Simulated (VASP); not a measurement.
Here is a VASP 6.6.1 calculation.

INCAR

```
ALGO = Normal
EDIFF = 1E-6
ENCUT = 500
GGA = PS
GGA_COMPAT = False
ISIF = 2
ISMEAR = 1
LASPH = True
LCHARG = False
LREAL = False
LWAVE = False
NBANDS = 20
NELM = 120
PREC = Accurate
SIGMA = 0.3
```

KPOINTS

```
k-points
0
Gamma
  9 9 9
```

File POSCAR:

```
TiTc
1.0
    3.1100000000      0.0000000000      0.0000000000
    0.0000000000      3.1100000000      0.0000000000
    0.0000000000      0.0000000000      3.1100000000
Ti Tc
1 1
Direct
    0.5000000000      0.5000000000      0.5000000000
    0.0000000000      0.0000000000      0.0000000000
```

Potentials or basis: VASP PAW PBE potentials, release 64 (Ti_sv, Tc_pv).

Launch:

```bash
$ cat potpaw_PBE.64/Ti_sv/POTCAR potpaw_PBE.64/Tc_pv/POTCAR > POTCAR
$ mpirun -np 1 vasp_std > vasp.out
```

Task: Estimate the pressure.

Result: -8.7 GPa.

Task: What does it give for the band gap on the k mesh?

Result: Zero (an odd number of electrons rules out a gap without spin polarisation).

Caveat: the cell stands under tension; the PAW data sets were made with another functional, which shifts forces and pressure a little.

Time and hardware: the PBEsol single point behind this (2 atoms in its input) took 12 s (wall time) on one MPI rank of Intel Xeon 8481C. The host was shared, so the time is rough.
